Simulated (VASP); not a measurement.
# InAg3 (Pm-3m) in VASP: further runs, part 2 of 2

VASP 6.6.1. Earlier steps stand in the parts before.

## (3) Single point, PBEsol

The input, INCAR:

```
SYSTEM = InAg3
PREC     = Accurate       ! precision mode
ENCUT    = 520            ! plane-wave cutoff, eV
EDIFF    = 1E-7           ! SCF threshold, eV
ISMEAR   = 0              ! smearing method
SIGMA    = 0.15           ! smearing width, eV
LREAL    = .False.        ! projectors in reciprocal space
LASPH    = .True.         ! aspherical terms in the spheres
NELM     = 80             ! most SCF steps
ALGO     = Normal         ! electronic algorithm
ISIF     = 2              ! what is computed and relaxed
LWAVE    = .False.        ! write WAVECAR
LCHARG   = .False.        ! write CHGCAR
GGA      = PS             ! functional
NBANDS   = 31             ! bands
```

The input, KPOINTS:

```
regular mesh
0
Gamma
  4 4 4
  0 0 0
```

The input, POSCAR:

```
InAg3
1.0
    4.1440000000      0.0000000000      0.0000000000
    0.0000000000      4.1440000000      0.0000000000
    0.0000000000      0.0000000000      4.1440000000
In Ag
1 3
Direct
   -0.0001091266     -0.0023411037      0.0014303116
   -0.0001646101      0.4976557746      0.5013906441
    0.4997999585     -0.0023215777      0.5013748238
    0.4997891439      0.4976923099      0.0013961531
```

Potentials or basis: VASP PAW PBE potentials, release 64 (In_d, Ag).

Run with:

```console
cat potpaw_PBE.64/In_d/POTCAR potpaw_PBE.64/Ag/POTCAR > POTCAR
mpirun -np 1 vasp_std > vasp.out
```

OUTCAR:

```text
SYSTEM = InAg3
   PREC = Accurate
   ENCUT = 520
   EDIFF = 1E-7
   ISMEAR = 0
   LREAL = .False.
   LASPH = .True.
   NELM = 80
   ISIF = 2
   GGA = PS

 ion  position               nearest neighbor table
   1  1.000  0.998  0.001-   3 2.93   4 2.93   4 2.93   2 2.93   2 2.93   3 2.93   3 2.93   2 2.93
                             2 2.93   4 2.93   4 2.93   3 2.93
   2  1.000  0.498  0.501-   3 2.93   4 2.93   1 2.93   4 2.93   1 2.93   3 2.93   3 2.93   1 2.93
                             4 2.93   1 2.93   4 2.93   3 2.93
   3  0.500  0.998  0.501-   1 2.93   2 2.93   1 2.93   4 2.93   2 2.93   4 2.93   4 2.93   2 2.93
                             4 2.93   1 2.93   2 2.93   1 2.93
   4  0.500  0.498  0.001-   1 2.93   1 2.93   2 2.93   2 2.93   3 2.93   3 2.93   3 2.93   3 2.93
                             2 2.93   2 2.93   1 2.93   1 2.93

  LATTYP: Found a simple cubic cell.
 ALAT       =     4.1440000000

  Lattice vectors:

 A1 = (   4.1440000000,   0.0000000000,   0.0000000000)
 A2 = (   0.0000000000,   4.1440000000,   0.0000000000)
 A3 = (   0.0000000000,   0.0000000000,   4.1440000000)

Analysis of symmetry for initial positions (statically):
=====================================================================
 Subroutine PRICEL returns:
 Original cell was already a primitive cell.

 Routine SETGRP: Setting up the symmetry group for a
[... 172 lines left out ...]
  energy without entropy =      -13.12621757  energy(sigma->0) =      -13.14183771

 E-fermi :   9.2731     XC(G=0): -12.2356

 val. band max:        9.2464003951   @ k =   0.0000   0.2500   0.5000
 cond. band min:       9.2774246403   @ k =  -0.2500   0.5000   0.2500
 fundamental gap:      0.0310242452
 Fermi energy:         9.2731431646

 k-point     1 :       0.0000    0.0000    0.0000
  band No.  band energies     occupation
      1      -5.4709      2.00000
      2      -5.4709      2.00000
      3      -5.4339      2.00000
      4      -5.4339      2.00000
      5      -5.4339      2.00000
      6      -0.2686      2.00000
[... 805 lines left out ...]
     30      17.9615      0.00000
     31      18.2247      0.00000

 [... further k-points ...]
[... 5 lines left out ...]
  --------------------------------------------------------------------------------------
  -------------------------------------------------------------------------------------
  Total        0.0079236      0.0076268      0.0077936     -0.0000072      0.0000539      0.0000045
  in kB        0.1783911      0.1717091      0.1754635     -0.0001616      0.0012124      0.0001023
  external PRESSURE =       0.1751879 kB  Pullay stress =       0.0000000 kB

 VOLUME and BASIS-vectors are now :
 -----------------------------------------------------------------------------
  energy-cutoff  :      520.00
  volume of cell :       71.16
      direct lattice vectors                 reciprocal lattice vectors
     4.144000000  0.000000000  0.000000000     0.241312741  0.000000000  0.000000000
     0.000000000  4.144000000  0.000000000     0.000000000  0.241312741  0.000000000
     0.000000000  0.000000000  4.144000000     0.000000000  0.000000000  0.241312741

 POSITION                                       TOTAL-FORCE (eV/Angst)
 -----------------------------------------------------------------------------------
      4.14355      4.13430      0.00593        -0.002063      0.000109     -0.000906
      4.14332      2.06229      2.07776        -0.000778      0.000222      0.000484
      2.07117      4.13438      2.07770         0.001338      0.000004      0.000726
      2.07113      2.06244      0.00579         0.001503     -0.000335     -0.000303
 -----------------------------------------------------------------------------------
    total drift:                                0.000008      0.000041     -0.000049

  FREE ENERGIE OF THE ION-ELECTRON SYSTEM (eV)
  ---------------------------------------------------
  free  energy   TOTEN  =       -13.1574578487 eV

  energy  without entropy=      -13.1262175654  energy(sigma->0) =      -13.14183771
```

OSZICAR:

```text
N       E                     dE             d eps       ncg     rms          rms(c)
DAV:   1     0.400446037446E+03    0.40045E+03   -0.22373E+04  2240   0.180E+03
DAV:   2     0.110906283188E+02   -0.38936E+03   -0.36521E+03  2337   0.443E+02
DAV:   3    -0.139431852395E+02   -0.25034E+02   -0.24606E+02  2512   0.115E+02
DAV:   4    -0.145108155242E+02   -0.56763E+00   -0.56717E+00  2587   0.159E+01
DAV:   5    -0.145341398819E+02   -0.23324E-01   -0.23323E-01  3210   0.336E+00    0.106E+01
DAV:   6    -0.132210956241E+02    0.13130E+01   -0.45388E+00  2358   0.178E+01    0.646E+00
DAV:   7    -0.131772901826E+02    0.43805E-01   -0.91091E-02  2916   0.339E+00    0.359E+00
DAV:   8    -0.131582165884E+02    0.19074E-01   -0.15930E-02  3083   0.147E+00    0.345E-01
DAV:   9    -0.131574516675E+02    0.76492E-03   -0.29668E-03  2984   0.735E-01    0.128E-01
DAV:  10    -0.131574580025E+02   -0.63350E-05   -0.14590E-04  2589   0.906E-02    0.381E-02
DAV:  11    -0.131574567270E+02    0.12755E-05   -0.12893E-05  2964   0.424E-02    0.169E-02
DAV:  12    -0.131574578934E+02   -0.11664E-05   -0.11109E-06  3270   0.898E-03    0.116E-03
DAV:  13    -0.131574578487E+02    0.44698E-07   -0.15163E-08  1624   0.992E-04
   1 F= -.13157458E+02 E0= -.13141838E+02  d E =-.312403E-01
```

Wall time 52 s (1 thread of AMD EPYC 7R13 (Zen 3), shared host); peak memory 0.18 GiB.

Results:

| Property | Result |
| --- | --- |
| Free energy | -13.1575 eV |
| Pressure | 0.0 GPa |
| Band gap on the k mesh | none (metal or under the smearing width) |

Forces on the atoms (eV/Å):
```
In  -0.002  0.000 -0.001
Ag  -0.001  0.000  0.000
Ag   0.001  0.000  0.001
Ag   0.002  0.000  0.000
```

Caveat: the k mesh is coarse (spacing up to 0.38 Å⁻¹), so the values aren't converged; the PAW data sets were made with another functional, which shifts forces and pressure a little.
